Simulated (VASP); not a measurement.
# SrCd (Pm-3m) in VASP: a series of runs

Runs on SrCd. Level: r2SCAN. Tasks: relaxation of the atoms.

Program: VASP 6.6.1. These are calculated values, not measurements. Logs are shortened: lines on timing, memory, paths and dates and some standing lists are left out, and cuts for length are marked.

### Step 1. The cell of the first run

It takes space group Pm-3m (No. 221, cubic). The conventional cell has a = 4.116 Å, b = 4.116 Å, c = 4.116 Å, α = 90.00°, β = 90.00°, γ = 90.00°. Within 4.7 Å of Sr (site symmetry m-3m) lie 8 Cd at 3.56 Å and 6 Sr at 4.12 Å. Within 4.7 Å of Cd (site symmetry m-3m) lie 8 Sr at 3.56 Å and 6 Cd at 4.12 Å.

### Step 2. Relaxation of the atoms, r2SCAN

The input, POSCAR:

```
SrCd
1.0
    4.1156949900      0.0000000000      0.0000000000
    0.0000000000      4.1156949900      0.0000000000
    0.0000000000      0.0000000000      4.1156949900
Sr Cd
1 1
Direct
    0.5000000000      0.5000000000      0.5000000000
    0.0000000000      0.0000000000      0.0000000000
```

The input, INCAR.step1:

```
PREC = Accurate
ENCUT = 520
ISMEAR = -1
SIGMA = 0.1
LREAL = False
LASPH = True
NELM = 60
GGA = PE
ALGO = Normal
EDIFF = 1E-4
LWAVE = True
LCHARG = False
```

The input, INCAR.step2:

```
PREC = Accurate
ENCUT = 520
EDIFF = 1E-6
ISMEAR = -1
SIGMA = 0.1
LREAL = False
LASPH = True
NELM = 60
ALGO = Normal
ISIF = 2
LWAVE = False
LCHARG = False
METAGGA = R2SCAN
LMIXTAU = True
IBRION = 2
NSW = 50
EDIFFG = -0.01
ISTART = 1
```

The input, KPOINTS:

```
Automatic mesh
0
Gamma
  8 8 8
```

Potentials or basis: VASP PAW PBE potentials, release 64 (Sr_sv, Cd).

The run is started by

```sh
cat potpaw_PBE.64/Sr_sv/POTCAR potpaw_PBE.64/Cd/POTCAR > POTCAR
cp INCAR.step1 INCAR
mpirun -np 1 vasp_std > vasp.out
cp INCAR.step2 INCAR
mpirun -np 1 vasp_std > vasp.out
```

OUTCAR:

```text
PREC = Accurate
   ENCUT = 520
   EDIFF = 1E-6
   ISMEAR = -1
   LREAL = False
   LASPH = True
   NELM = 60
   ISIF = 2
   METAGGA = R2SCAN
   IBRION = 2
   NSW = 50
   EDIFFG = -0.01
   ISTART = 1

 ion  position               nearest neighbor table
   1  0.500  0.500  0.500-   2 3.56   2 3.56   2 3.56   2 3.56   2 3.56   2 3.56   2 3.56   2 3.56

   2  0.000  0.000  0.000-   1 3.56   1 3.56   1 3.56   1 3.56   1 3.56   1 3.56   1 3.56   1 3.56

  LATTYP: Found a simple cubic cell.
 ALAT       =     4.1156949900

  Lattice vectors:

 A1 = (   4.1156949900,   0.0000000000,   0.0000000000)
 A2 = (   0.0000000000,   4.1156949900,   0.0000000000)
 A3 = (   0.0000000000,   0.0000000000,   4.1156949900)

Analysis of symmetry for initial positions (statically):
=====================================================================
 Subroutine PRICEL returns:
 Original cell was already a primitive cell.

 Routine SETGRP: Setting up the symmetry group for a
 simple cubic supercell.

 Subroutine GETGRP returns: Found 48 space group operations
 (whereof 48 operations were pure point group operations)
 out of a pool of 48 trial point group operations.

The static configuration has the point symmetry O_h .

Analysis of symmetry for dynamics (positions and initial velocities):
=====================================================================
 Subroutine PRICEL returns:
 Original cell was already a primitive cell.

 Routine SETGRP: Setting up the symmetry group for a
 simple cubic supercell.

 Subroutine GETGRP returns: Found 48 space group operations
 (whereof 48 operations were pure point group operations)
 out of a pool of 48 trial point group operations.

The dynamic configuration has the point symmetry O_h .

 Subroutine INISYM returns: Found 48 space group operations
 (whereof 48 operations are pure point group operations),
 and found     1 'primitive' translations

----------------------------------------------------------------------------------------

                                     Primitive cell

  volume of cell :      69.7155

  direct lattice vectors                    reciprocal lattice vectors
     4.115694990  0.000000000  0.000000000     0.242972330  0.000000000  0.000000000
     0.000000000  4.115694990  0.000000000     0.000000000  0.242972330  0.000000000
     0.000000000  0.000000000  4.115694990     0.000000000  0.000000000  0.242972330

  length of vectors
     4.115694990  4.115694990  4.115694990     0.242972330  0.242972330  0.242972330

  position of ions in fractional coordinates (direct lattice)
     0.500000000  0.500000000  0.500000000
     0.000000000  0.000000000  0.000000000

  ion indices of the primitive-cell ions
   primitive index   ion index
                 1           1
                 2           2

----------------------------------------------------------------------------------------

 KPOINTS: Automatic mesh

Automatic generation of k-mesh.
 Grid dimensions read from file:
 generate k-points for:    8    8    8

 Generating k-lattice:

  Cartesian coordinates                     Fractional coordinates (reciprocal lattice)
     0.030371541  0.000000000  0.000000000     0.125000000  0.000000000  0.000000000
     0.000000000  0.030371541  0.000000000     0.000000000  0.125000000  0.000000000
     0.000000000  0.000000000  0.030371541     0.000000000  0.000000000  0.125000000

  Length of vectors
     0.030371541  0.030371541  0.030371541

  Shift w.r.t. Gamma in fractional coordinates (k-lattice)
     0.000000000  0.000000000  0.000000000

 Subroutine IBZKPT returns following result:
 ===========================================

 Found     35 irreducible k-points:

 Following reciprocal coordinates:
            Coordinates               Weight
  0.000000  0.000000  0.000000      1.000000
  0.125000  0.000000  0.000000      6.000000
  0.250000  0.000000  0.000000      6.000000
  0.375000  0.000000  0.000000      6.000000
  0.500000  0.000000  0.000000      3.000000
  0.125000  0.125000  0.000000     12.000000
[... 16 lines left out ...]
  0.375000  0.375000  0.125000     24.000000
  0.500000  0.375000  0.125000     24.000000
 [... further k-points ...]
   k-points           NKPTS =     35   k-points in BZ     NKDIM =     35   number of bands    NBANDS=     15
   number of dos      NEDOS =    301   number of ions     NIONS =      2
   total plane-waves  NPLWV =  32768
   dimension x,y,z NGX =    32 NGY =   32 NGZ =   32
   dimension x,y,z NGXF=    64 NGYF=   64 NGZF=   64
   ions per type =               1   1
   NGX,Y,Z   is equivalent  to a cutoff of  12.93, 12.93, 12.93 a.u.
   NGXF,Y,Z  is equivalent  to a cutoff of  25.85, 25.85, 25.85 a.u.
 SYSTEM =  unknown system
   PREC   = accura    normal or accurate (medium, high low for compatibility)
   ISTART =      1    job   : 0-new  1-cont  2-samecut
   ICHARG =      0    charge: 1-file 2-atom 10-const
   ISPIN  =      1    spin polarized calculation?
   LNONCOLLINEAR =      F non collinear calculations
   LSORBIT =      F    spin-orbit coupling
   LASPH  =      T    aspherical Exc in radial PAW
   ENCUT  =  520.0 eV  38.22 Ry    6.18 a.u.   7.65  7.65  7.65*2*pi/ulx,y,z
   NELM   =     60;   NELMIN=  2; NELMDL=  0     # of ELM steps
   EDIFF  = 0.1E-05   stopping-criterion for ELM
   LREAL  =      F    real-space projection
   EDIFFG = -.1E-01   stopping-criterion for IOM
   NSW    =     50    number of steps for IOM
   IBRION =      2    ionic relax: 0-MD 1-quasi-New 2-CG
   NFREE  =      1    steps in history (QN), initial steepest desc. (CG)
   ISIF   =      2    stress and relaxation
   ISYM   =      2    0-nonsym 1-usesym 2-fastsym
   POTIM  = 0.5000    time-step for ionic-motion
   TEBEG  =    0.0;   TEEND  =   0.0 temperature during run
   PSTRESS=    0.0 pullay stress
   NELECT =      22.0000    total number of electrons
   NUPDOWN=      -1.0000    fix difference up-down
   EMIN   =  10.00;   EMAX   =-10.00  energy-range for DOS
   EFERMI =   0.00;   METHOD = LEGACY
   ISMEAR =    -1;   SIGMA  =   0.10  broadening in eV -4-tet -1-fermi 0-gaus
   EFERMI_NEDOS =   21; number of points for ismear=-14 and -15
   IALGO  =     38    algorithm
   IMIX   =      4    mixing-type and parameters
     AMIX     =   0.40;   BMIX     =  1.00
     AMIX_MAG =   1.60;   BMIX_MAG =  1.00
  volume/ion in A,a.u.               =      34.86       235.23
  Fermi-wavevector in a.u.,A,eV,Ry     =   1.114566  2.106225 16.901944  1.242258
  Thomas-Fermi vector in A             =   2.251162
   LORBIT       =      0    0 simple, 1 ext, 2 COOP (PROOUT), +10 PAW based schemes
   METAGGA = R2SCAN    functional components
   LHFCALC =     F    Hartree Fock is set to
   AEXX    =    0.0000 exact exchange contribution
   IVDW    =     0    specifies the selected vdW correction
   LEPSILON=     F    determine dielectric tensor
   LRPA    =     F    only Hartree local field effects (RPA)
 conjugate gradient relaxation of ions
 non-spin polarized calculation
  energy-cutoff  :      520.00
  volume of cell :       69.72
 maximum number of plane-waves:      1924
 NGX is ok and might be reduce to    32
   NGX = 15   NGY = 15   NGZ = 15

 number of electron      21.9999991 magnetization

 Free energy of the ion-electron system (eV)
  ---------------------------------------------------
  ext. energy  EPLUGINS =         0.00000000
  ---------------------------------------------------
  free energy    TOTEN  =       -35.90314255 eV

  energy without entropy =      -35.85135733  energy(sigma->0) =      -35.87724994

 E-fermi :   1.9329     XC(G=0):  -9.3601

 val. band max:        1.8939351686   @ k =   0.3750   0.3750   0.1250
 cond. band min:       1.9525263731   @ k =   0.3750   0.3750   0.0000
 fundamental gap:      0.0585912045
 Fermi energy:         1.9329350857

 k-point     1 :       0.0000    0.0000    0.0000
  band No.  band energies     occupation
      1     -35.5162      2.00000
      2     -16.8367      2.00000
      3     -16.8367      2.00000
      4     -16.8367      2.00000
      5      -7.0230      2.00000
      6      -7.0230      2.00000
      7      -6.8959      2.00000
      8      -6.8959      2.00000
      9      -6.8959      2.00000
     10      -3.9238      2.00000
     11       3.5250      0.00000
     12       3.5250      0.00000
     13       5.8662      0.00000
     14       5.8662      0.00000
     15       5.8662      0.00000

 k-point     2 :       0.1250    0.0000    0.0000
  band No.  band energies     occupation
      1     -35.5150      2.00000
      2     -16.8614      2.00000
      3     -16.8347      2.00000
      4     -16.8347      2.00000
      5      -7.0198      2.00000
      6      -7.0011      2.00000
      7      -6.9008      2.00000
      8      -6.9008      2.00000
      9      -6.8946      2.00000
     10      -3.7513      2.00000
     11       3.1069      0.00002
     12       3.5855      0.00000
     13       5.4696      0.00000
     14       5.4696      0.00000
     15       5.6624      0.00000

 k-point     3 :       0.2500    0.0000    0.0000
  band No.  band energies     occupation
      1     -35.5121      2.00000
      2     -16.9205      2.00000
      3     -16.8301      2.00000
      4     -16.8301      2.00000
      5      -7.0123      2.00000
      6      -6.9486      2.00000
      7      -6.9123      2.00000
      8      -6.9123      2.00000
      9      -6.8913      2.00000
     10      -3.2501      2.00000
     11       1.8619      1.34080
     12       3.7454      0.00000
     13       4.8883      0.00000
     14       4.8883      0.00000
     15       6.0852      0.00000
[... 343 lines left out ...]
 k-point    23 :       0.3750    0.3750    0.1250
  band No.  band energies     occupation
      1     -35.5013      2.00000
      2     -16.9551      2.00000
      3     -16.9516      2.00000
      4     -16.8339      2.00000
      5      -6.9974      2.00000
      6      -6.9465      2.00000
      7      -6.9411      2.00000
      8      -6.9304      2.00000
      9      -6.8154      2.00000
     10      -1.5075      2.00000
     11       1.5314      1.96455
     12       1.8939      1.19256
     13       4.2290      0.00000
     14       5.0111      0.00000
     15       5.9584      0.00000

 k-point    24 :       0.5000    0.3750    0.1250
  band No.  band energies     occupation
      1     -35.5002      2.00000
      2     -16.9752      2.00000
      3     -16.9497      2.00000
      4     -16.8315      2.00000
      5      -7.0084      2.00000
      6      -6.9514      2.00000
      7      -6.9459      2.00000
      8      -6.9268      2.00000
      9      -6.7965      2.00000
     10      -1.2588      2.00000
     11       1.2391      1.99806
     12       2.0371      0.52155
     13       3.9792      0.00000
     14       5.3605      0.00000
     15       5.9196      0.00000

 [... further k-points ...]

------------------------ aborting loop because EDIFF is reached ----------------------------------------

  FORCE on cell =-STRESS in cart. coord.  units (eV):
  Direction    XX          YY          ZZ          XY          YZ          ZX
  --------------------------------------------------------------------------------------
  -------------------------------------------------------------------------------------
  Total       -0.5843785     -0.5843785     -0.5843785      0.0000000     -0.0000000      0.0000000
  in kB      -13.4299763    -13.4299763    -13.4299763      0.0000000     -0.0000000      0.0000000
  external PRESSURE =     -13.4299763 kB  Pullay stress =       0.0000000 kB

 VOLUME and BASIS-vectors are now :
 -----------------------------------------------------------------------------
  energy-cutoff  :      520.00
  volume of cell :       69.72
      direct lattice vectors                 reciprocal lattice vectors
     4.115694990  0.000000000  0.000000000     0.242972330  0.000000000  0.000000000
     0.000000000  4.115694990  0.000000000     0.000000000  0.242972330  0.000000000
     0.000000000  0.000000000  4.115694990     0.000000000  0.000000000  0.242972330

 POSITION                                       TOTAL-FORCE (eV/Angst)
 -----------------------------------------------------------------------------------
      2.05785      2.05785      2.05785         0.000000      0.000000      0.000000
      0.00000      0.00000      0.00000         0.000000      0.000000      0.000000
 -----------------------------------------------------------------------------------
    total drift:                                0.000000      0.000000     -0.000000

  FREE ENERGIE OF THE ION-ELECTRON SYSTEM (eV)
  ---------------------------------------------------
  free  energy   TOTEN  =       -35.9031425542 eV

  energy  without entropy=      -35.8513573347  energy(sigma->0) =      -35.87724994

 reached required accuracy - stopping structural energy minimisation
```

Wall time 71 s (1 thread of Intel Xeon Platinum 8259CL at 2.50GHz (Skylake/Cascade Lake), shared host); peak memory 0.21 GiB.

Results:

- Free energy: -35.9031 eV
- Pressure after relaxing: -1.3 GPa
- Band gap on the k mesh: zero (bands 11 and 12 overlap by 2.31 eV)

Final structure:
```
Sr Cd
1.0
     4.11569    0.00000    0.00000
     0.00000    4.11569    0.00000
     0.00000    0.00000    4.11569
Sr Cd
1 1
Direct
  0.50000 0.50000 0.50000
  0.00000 0.00000 0.00000
```

Levels at points of the mesh, in eV from the Fermi level:
| k point | band 7 | band 8 | band 9 | band 10 | band 11 | band 12 | band 13 | band 14 | band 15 |
| --- | --- | --- | --- | --- | --- | --- | --- | --- | --- |
| (0.00, 0.00, 0.00) | -8.83 | -8.83 | -8.83 | -5.86 | 1.59 | 1.59 | 3.93 | 3.93 | 3.93 |
| (0.50, 0.00, 0.00) | -8.86 | -8.82 | -8.81 | -3.81 | -2.34 | 2.09 | 2.40 | 2.40 | 5.38 |
| (0.50, 0.50, 0.00) | -8.88 | -8.88 | -8.71 | -3.17 | -0.16 | -0.16 | 1.35 | 3.99 | 3.99 |
| (0.50, 0.50, 0.50) | -8.91 | -8.71 | -8.71 | -0.89 | -0.72 | -0.72 | -0.72 | 4.59 | 4.59 |

Caveat: the relaxation stopped at its first step, so nothing moved; the PAW data sets were made with another functional, which shifts forces and pressure a little.

### Step 3. Relaxation of the atoms, r2SCAN

This run uses another cell than the first one, of 33.54 Å³/atom.

The input, POSCAR:

```
SrCd
1.0
    4.0632600400      0.0000000000      0.0000000000
    0.0000000000      4.0632600400      0.0000000000
    0.0000000000      0.0000000000      4.0632600400
Sr Cd
1 1
Direct
    0.5000000000      0.5000000000      0.5000000000
    0.0000000000      0.0000000000      0.0000000000
```

The input, INCAR.step1:

```
SYSTEM = SrCd
PREC = Accurate
ENCUT = 520
ISMEAR = -1
SIGMA = 0.1
LREAL = .FALSE.
LASPH = .TRUE.
NELM = 80
GGA = PE
ALGO = Normal
EDIFF = 1E-4
LWAVE = .TRUE.
LCHARG = .FALSE.
```

The input, INCAR.step2:

```
SYSTEM = SrCd
PREC = Accurate
ENCUT = 520
EDIFF = 1E-7
ISMEAR = -1
SIGMA = 0.1
LREAL = .FALSE.
LASPH = .TRUE.
NELM = 80
ALGO = Normal
ISIF = 2
LWAVE = .FALSE.
LCHARG = .FALSE.
METAGGA = R2SCAN
LMIXTAU = .TRUE.
IBRION = 2
NSW = 50
EDIFFG = -0.01
ISTART = 1
```

The input, KPOINTS:

```
Automatic mesh
0
G
  8 8 8
  0 0 0
```

Potentials or basis: VASP PAW PBE potentials, release 64 (Sr_sv, Cd).

The run is started by

```sh
cat potpaw_PBE.64/Sr_sv/POTCAR potpaw_PBE.64/Cd/POTCAR > POTCAR
cp INCAR.step1 INCAR
mpirun -np 1 vasp_std > vasp.out
cp INCAR.step2 INCAR
mpirun -np 1 vasp_std > vasp.out
```

Run time: 1.9 min. Hardware: 1 thread of Intel Xeon Platinum 8259CL at 2.50GHz (Skylake/Cascade Lake), shared host; peak memory 0.19 GiB.

Results (log left out):

| Quantity | Value |
| --- | --- |
| Free energy | -35.9181 eV |
| Pressure after relaxing | -0.5 GPa |
| Band gap on the k mesh | zero (bands 11 and 12 overlap by 2.38 eV) |

Final structure:
```
Sr Cd
1.0
     4.06326    0.00000    0.00000
     0.00000    4.06326    0.00000
     0.00000    0.00000    4.06326
Sr Cd
1 1
Direct
  0.50000 0.50000 0.50000
  0.00000 0.00000 0.00000
```

Levels at points of the mesh, in eV from the Fermi level:
| k point | band 7 | band 8 | band 9 | band 10 | band 11 | band 12 | band 13 | band 14 | band 15 |
| --- | --- | --- | --- | --- | --- | --- | --- | --- | --- |
| (0.00, 0.00, 0.00) | -8.86 | -8.86 | -8.86 | -5.98 | 1.59 | 1.59 | 4.06 | 4.06 | 4.06 |
| (0.50, 0.00, 0.00) | -8.90 | -8.85 | -8.84 | -3.84 | -2.39 | 2.09 | 2.43 | 2.43 | 5.51 |
| (0.50, 0.50, 0.00) | -8.92 | -8.92 | -8.73 | -3.23 | -0.15 | -0.15 | 1.41 | 4.07 | 4.07 |
| (0.50, 0.50, 0.50) | -8.95 | -8.73 | -8.73 | -0.81 | -0.79 | -0.79 | -0.79 | 4.79 | 4.79 |

Caveat: the relaxation stopped at its first step, so nothing moved; the PAW data sets were made with another functional, which shifts forces and pressure a little.
